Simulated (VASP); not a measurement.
# TaAu in VASP: reference runs

How does TaAu come out in PBE? The cell is run as given.

All numbers are computed with VASP 6.6.1; they aren't measurements. Logs are shortened: lines on timing, memory, paths and dates and some standing lists are left out, and cuts for length are marked.

## (1) The undisturbed slab

The cell holds a slab with vacuum, 6 atoms: a = 2.914 Å, b = 2.914 Å, c = 25.247 Å, α = 90.00°, β = 90.00°, γ = 90.00°.

## (2) Single point, PBE (the (0 0 1) slab of TaAu, cut from the database cell, not relaxed)

Contents of INCAR:

```
SYSTEM = TaAu
PREC = Accurate
ENCUT = 520
EDIFF = 1E-7
ISMEAR = -1
SIGMA = 0.05
LREAL = .False.
LASPH = .True.
NELM = 80
ALGO = Normal
ISIF = 2
LWAVE = .False.
LCHARG = .True.
LDIPOL = .True.
IDIPOL = 3
DIPOL = 0.5 0.5 0.500
GGA = PE
LELF = .True.
LVHAR = .True.
LVACPOTAV = .True.
NBANDS = 42
```

Contents of KPOINTS:

```
regular mesh
0
Gamma
  9 9 1
  0 0 0
```

Contents of POSCAR:

```
TaAu
1.0
    2.9136429400      0.0000000000      0.0000000000
    0.0000000000      2.9136429400      0.0000000000
    0.0000000000      0.0000000000     25.2466412000
Ta Au
3 3
Direct
    0.5000000000      0.5000000000      0.2970692196
    0.5000000000      0.5000000000      0.4594138439
    0.5000000000      0.5000000000      0.6217584682
    0.0000000000      0.0000000000      0.3782415318
    0.0000000000      0.0000000000      0.5405861561
    0.0000000000      0.0000000000      0.7029307804
```

Potentials or basis: VASP PAW PBE potentials, release 64 (Ta_pv, Au).

Started as:

```bash
$ cat potpaw_PBE.64/Ta_pv/POTCAR potpaw_PBE.64/Au/POTCAR > POTCAR
$ mpirun -np 1 vasp_std > vasp.out
```

OUTCAR:

```text
SYSTEM = TaAu
   PREC = Accurate
   ENCUT = 520
   EDIFF = 1E-7
   ISMEAR = -1
   LREAL = .False.
   LASPH = .True.
   NELM = 80
   ISIF = 2
   GGA = PE

 ion  position               nearest neighbor table
   1  0.500  0.500  0.297-   4 2.91   4 2.91   4 2.91   4 2.91
   2  0.500  0.500  0.459-   4 2.91   4 2.91   4 2.91   4 2.91   5 2.91   5 2.91   5 2.91   5 2.91

   3  0.500  0.500  0.622-   5 2.91   5 2.91   5 2.91   5 2.91   6 2.91   6 2.91   6 2.91   6 2.91

   4  0.000  0.000  0.378-   2 2.91   2 2.91   2 2.91   2 2.91   1 2.91   1 2.91   1 2.91   1 2.91

   5  0.000  0.000  0.541-   3 2.91   3 2.91   3 2.91   3 2.91   2 2.91   2 2.91   2 2.91   2 2.91

   6  0.000  0.000  0.703-   3 2.91   3 2.91   3 2.91   3 2.91

  LATTYP: Found a simple tetragonal cell.
 ALAT       =     2.9136429400
 C/A-ratio  =     8.6649743019

  Lattice vectors:

 A1 = (   2.9136429400,   0.0000000000,   0.0000000000)
 A2 = (   0.0000000000,   2.9136429400,   0.0000000000)
 A3 = (   0.0000000000,   0.0000000000,  25.2466412000)

Analysis of symmetry for initial positions (statically):
=====================================================================
 Subroutine PRICEL returns:
 Original cell was already a primitive cell.

 Routine SETGRP: Setting up the symmetry group for a
 simple tetragonal supercell.

 Subroutine GETGRP returns: Found  8 space group operations
 (whereof  8 operations were pure point group operations)
 out of a pool of 16 trial point group operations.

The static configuration has the point symmetry C_4v.

Analysis of symmetry for dynamics (positions and initial velocities):
=====================================================================
 Subroutine PRICEL returns:
 Original cell was already a primitive cell.

 Routine SETGRP: Setting up the symmetry group for a
 simple tetragonal supercell.

 Subroutine GETGRP returns: Found  8 space group operations
 (whereof  8 operations were pure point group operations)
 out of a pool of 16 trial point group operations.

The dynamic configuration has the point symmetry C_4v.

 Subroutine INISYM returns: Found  8 space group operations
 (whereof  8 operations are pure point group operations),
 and found     1 'primitive' translations

----------------------------------------------------------------------------------------

                                     Primitive cell

  volume of cell :     214.3267

  direct lattice vectors                    reciprocal lattice vectors
     2.913642940  0.000000000  0.000000000     0.343212954  0.000000000  0.000000000
     0.000000000  2.913642940  0.000000000     0.000000000  0.343212954  0.000000000
     0.000000000  0.000000000 25.246641200     0.000000000  0.000000000  0.039609229

  length of vectors
     2.913642940  2.913642940 25.246641200     0.343212954  0.343212954  0.039609229

  position of ions in fractional coordinates (direct lattice)
     0.500000000  0.500000000  0.297069220
     0.500000000  0.500000000  0.459413844
     0.500000000  0.500000000  0.621758468
     0.000000000  0.000000000  0.378241532
     0.000000000  0.000000000  0.540586156
     0.000000000  0.000000000  0.702930780

  ion indices of the primitive-cell ions
   primitive index   ion index
                 1           1
                 2           2
                 3           3
                 4           4
                 5           5
                 6           6

----------------------------------------------------------------------------------------

 KPOINTS: regular mesh

Automatic generation of k-mesh.
 Grid dimensions read from file:
 generate k-points for:    9    9    1

 Generating k-lattice:

  Cartesian coordinates                     Fractional coordinates (reciprocal lattice)
     0.038134773  0.000000000  0.000000000     0.111111111  0.000000000  0.000000000
     0.000000000  0.038134773  0.000000000     0.000000000  0.111111111  0.000000000
     0.000000000  0.000000000  0.039609229     0.000000000  0.000000000  1.000000000

  Length of vectors
     0.038134773  0.038134773  0.039609229

  Shift w.r.t. Gamma in fractional coordinates (k-lattice)
     0.000000000  0.000000000  0.000000000

 Subroutine IBZKPT returns following result:
 ===========================================

 Found     15 irreducible k-points:

 Following reciprocal coordinates:
            Coordinates               Weight
  0.000000  0.000000  0.000000      1.000000
  0.111111  0.000000  0.000000      4.000000
  0.222222  0.000000  0.000000      4.000000
  0.333333  0.000000  0.000000      4.000000
  0.444444  0.000000  0.000000      4.000000
  0.111111  0.111111  0.000000      4.000000
  0.222222  0.111111  0.000000      8.000000
  0.333333  0.111111  0.000000      8.000000
  0.444444  0.111111  0.000000      8.000000
  0.222222  0.222222  0.000000      4.000000
  0.333333  0.222222  0.000000      8.000000
  0.444444  0.222222  0.000000      8.000000
  0.333333  0.333333  0.000000      4.000000
  0.444444  0.333333  0.000000      8.000000
  0.444444  0.444444  0.000000      4.000000
   k-points           NKPTS =     15   k-points in BZ     NKDIM =     15   number of bands    NBANDS=     42
   number of dos      NEDOS =    301   number of ions     NIONS =      6
   total plane-waves  NPLWV = 110592
   dimension x,y,z NGX =    24 NGY =   24 NGZ =  192
   dimension x,y,z NGXF=    48 NGYF=   48 NGZF=  384
   ions per type =               3   3
   NGX,Y,Z   is equivalent  to a cutoff of  13.69, 13.69, 12.64 a.u.
   NGXF,Y,Z  is equivalent  to a cutoff of  27.39, 27.39, 25.29 a.u.
 SYSTEM =  TaAu
   PREC   = accura    normal or accurate (medium, high low for compatibility)
   ISTART =      0    job   : 0-new  1-cont  2-samecut
   ICHARG =      2    charge: 1-file 2-atom 10-const
   ISPIN  =      1    spin polarized calculation?
   LNONCOLLINEAR =      F non collinear calculations
   LSORBIT =      F    spin-orbit coupling
   LASPH  =      T    aspherical Exc in radial PAW
   ENCUT  =  520.0 eV  38.22 Ry    6.18 a.u.   5.42  5.42 46.94*2*pi/ulx,y,z
   NELM   =     80;   NELMIN=  2; NELMDL= -5     # of ELM steps
   EDIFF  = 0.1E-06   stopping-criterion for ELM
   LREAL  =      F    real-space projection
   EDIFFG = 0.1E-05   stopping-criterion for IOM
   NSW    =      0    number of steps for IOM
   IBRION =     -1    ionic relax: 0-MD 1-quasi-New 2-CG
   NFREE  =      0    steps in history (QN), initial steepest desc. (CG)
   ISIF   =      2    stress and relaxation
   ISYM   =      2    0-nonsym 1-usesym 2-fastsym
   POTIM  = 0.5000    time-step for ionic-motion
   TEBEG  =    0.0;   TEEND  =   0.0 temperature during run
   PSTRESS=    0.0 pullay stress
   NELECT =      66.0000    total number of electrons
   NUPDOWN=      -1.0000    fix difference up-down
   EMIN   =  10.00;   EMAX   =-10.00  energy-range for DOS
   EFERMI =   0.00;   METHOD = LEGACY
   ISMEAR =    -1;   SIGMA  =   0.05  broadening in eV -4-tet -1-fermi 0-gaus
   EFERMI_NEDOS =   21; number of points for ismear=-14 and -15
   IALGO  =     38    algorithm
   IMIX   =      4    mixing-type and parameters
     AMIX     =   0.40;   BMIX     =  1.00
     AMIX_MAG =   1.60;   BMIX_MAG =  1.00
  volume/ion in A,a.u.               =      35.72       241.06
  Fermi-wavevector in a.u.,A,eV,Ry     =   1.105514  2.089118 16.628498  1.222160
  Thomas-Fermi vector in A             =   2.242002
   LORBIT       =      0    0 simple, 1 ext, 2 COOP (PROOUT), +10 PAW based schemes
   GGA     = PE    functional components
   LHFCALC =     F    Hartree Fock is set to
   AEXX    =    0.0000 exact exchange contribution
   IVDW    =     0    specifies the selected vdW correction
   LEPSILON=     F    determine dielectric tensor
   LRPA    =     F    only Hartree local field effects (RPA)
 non-spin polarized calculation
  energy-cutoff  :      520.00
  volume of cell :      214.33
 maximum number of plane-waves:      5861
 NGX is ok and might be reduce to    24
   NGX = 11   NGY = 11   NGZ = 93

 dipolmoment           0.000000      0.000000      0.079438 electrons x Angstroem

 number of electron      66.0000004 magnetization

 dipolmoment           0.000000      0.000000     -0.023273 electrons x Angstroem

 Free energy of the ion-electron system (eV)
  ---------------------------------------------------
  ext. energy  EPLUGINS =         0.00000000
  ---------------------------------------------------
  free energy    TOTEN  =       -43.12168065 eV

  energy without entropy =      -43.07359878  energy(sigma->0) =      -43.09763972

 E-fermi :   1.6815     XC(G=0):  -7.0260

 val. band max:        1.6477550379   @ k =   0.3333   0.2222   0.0000
 cond. band min:       1.7006703090   @ k =   0.2222   0.2222   0.0000
 fundamental gap:      0.0529152711
 Fermi energy:         1.6815064999

 k-point     1 :       0.0000    0.0000    0.0000
  band No.  band energies     occupation
      1     -33.3959      2.00000
      2     -33.3733      2.00000
      3     -33.3371      2.00000
      4     -32.7658      2.00000
      5     -32.7658      2.00000
      6     -32.6975      2.00000
[... 34 lines left out ...]
     41       4.3543      0.00000
     42       4.9724      0.00000

 k-point     2 :       0.1111    0.0000    0.0000
  band No.  band energies     occupation
      1     -33.3866      2.00000
      2     -33.3645      2.00000
      3     -33.3290      2.00000
      4     -32.8477      2.00000
      5     -32.7793      2.00000
      6     -32.7589      2.00000
[... 34 lines left out ...]
     41       4.7062      0.00000
     42       4.9166      0.00000

 k-point     3 :       0.2222    0.0000    0.0000
  band No.  band energies     occupation
      1     -33.3630      2.00000
      2     -33.3423      2.00000
      3     -33.3082      2.00000
      4     -33.0504      2.00000
      5     -32.9819      2.00000
      6     -32.9372      2.00000
[... 492 lines left out ...]
      4     -33.2462      2.00000
      5     -33.2343      2.00000
      6     -33.2177      2.00000
[... 34 lines left out ...]
     41       5.0896      0.00000
     42       5.9907      0.00000

 k-point    15 :       0.4444    0.4444    0.0000
  band No.  band energies     occupation
      1     -33.3340      2.00000
      2     -33.3321      2.00000
      3     -33.2654      2.00000
      4     -33.2635      2.00000
      5     -33.2506      2.00000
      6     -33.2304      2.00000
[... 34 lines left out ...]
     41       6.0087      0.00000
     42       6.8122      0.00000

------------------------ aborting loop because EDIFF is reached ----------------------------------------

  FORCE on cell =-STRESS in cart. coord.  units (eV):
  Direction    XX          YY          ZZ          XY          YZ          ZX
  --------------------------------------------------------------------------------------
  -------------------------------------------------------------------------------------
  Total       -2.5497989     -2.5497989      0.1838226      0.0000000      0.0000000     -0.0000000
  in kB      -19.0607611    -19.0607611      1.3741467      0.0000000      0.0000000     -0.0000000
  external PRESSURE =     -12.2491251 kB  Pullay stress =       0.0000000 kB

 VOLUME and BASIS-vectors are now :
 -----------------------------------------------------------------------------
  energy-cutoff  :      520.00
  volume of cell :      214.33
      direct lattice vectors                 reciprocal lattice vectors
     2.913642940  0.000000000  0.000000000     0.343212954  0.000000000  0.000000000
     0.000000000  2.913642940  0.000000000     0.000000000  0.343212954  0.000000000
     0.000000000  0.000000000 25.246641200     0.000000000  0.000000000  0.039609229

 POSITION                                       TOTAL-FORCE (eV/Angst)
 -----------------------------------------------------------------------------------
      1.45682      1.45682      7.50000        -0.000000      0.000000     -0.111627
      1.45682      1.45682     11.59866        -0.000000      0.000000     -0.043003
      1.45682      1.45682     15.69731        -0.000000      0.000000      0.711334
      0.00000      0.00000      9.54933        -0.000000      0.000000     -0.023687
      0.00000      0.00000     13.64798        -0.000000      0.000000     -0.023986
      0.00000      0.00000     17.74664         0.000000      0.000000     -0.509031
 -----------------------------------------------------------------------------------
    total drift:                                0.000000      0.000000     -0.000087

  FREE ENERGIE OF THE ION-ELECTRON SYSTEM (eV)
  ---------------------------------------------------
  free  energy   TOTEN  =       -43.1216806511 eV

  energy  without entropy=      -43.0735987833  energy(sigma->0) =      -43.09763972

 vacuum level on the upper side and lower side of the slab         6.113         6.609
```

Wall time 3.5 min (1 thread of AMD EPYC 9R45 (Zen 5), shared host); peak memory 0.35 GiB.

What came out:

- Free energy: -43.1217 eV
- Largest force: 0.711 eV/Å
- Band gap on the k mesh: none (metal or under the smearing width)
- Work function of the upper face: 4.43 eV
- Work function of the lower face: 4.93 eV

Forces on the atoms (eV/Å):
```
Ta   0.000  0.000 -0.112
Ta   0.000  0.000 -0.043
Ta   0.000  0.000  0.711
Au   0.000  0.000 -0.024
Au   0.000  0.000 -0.024
Au   0.000  0.000 -0.509
```

Levels at points of the mesh, in eV from the Fermi level:
```tsv
k point	band 29	band 30	band 31	band 32	band 33	band 34	band 35	band 36	band 37	band 38
(0.00, 0.00, 0.00)	-2.61	-2.28	-2.03	-1.79	-1.16	-0.25	0.37	0.89	1.28	2.03
```
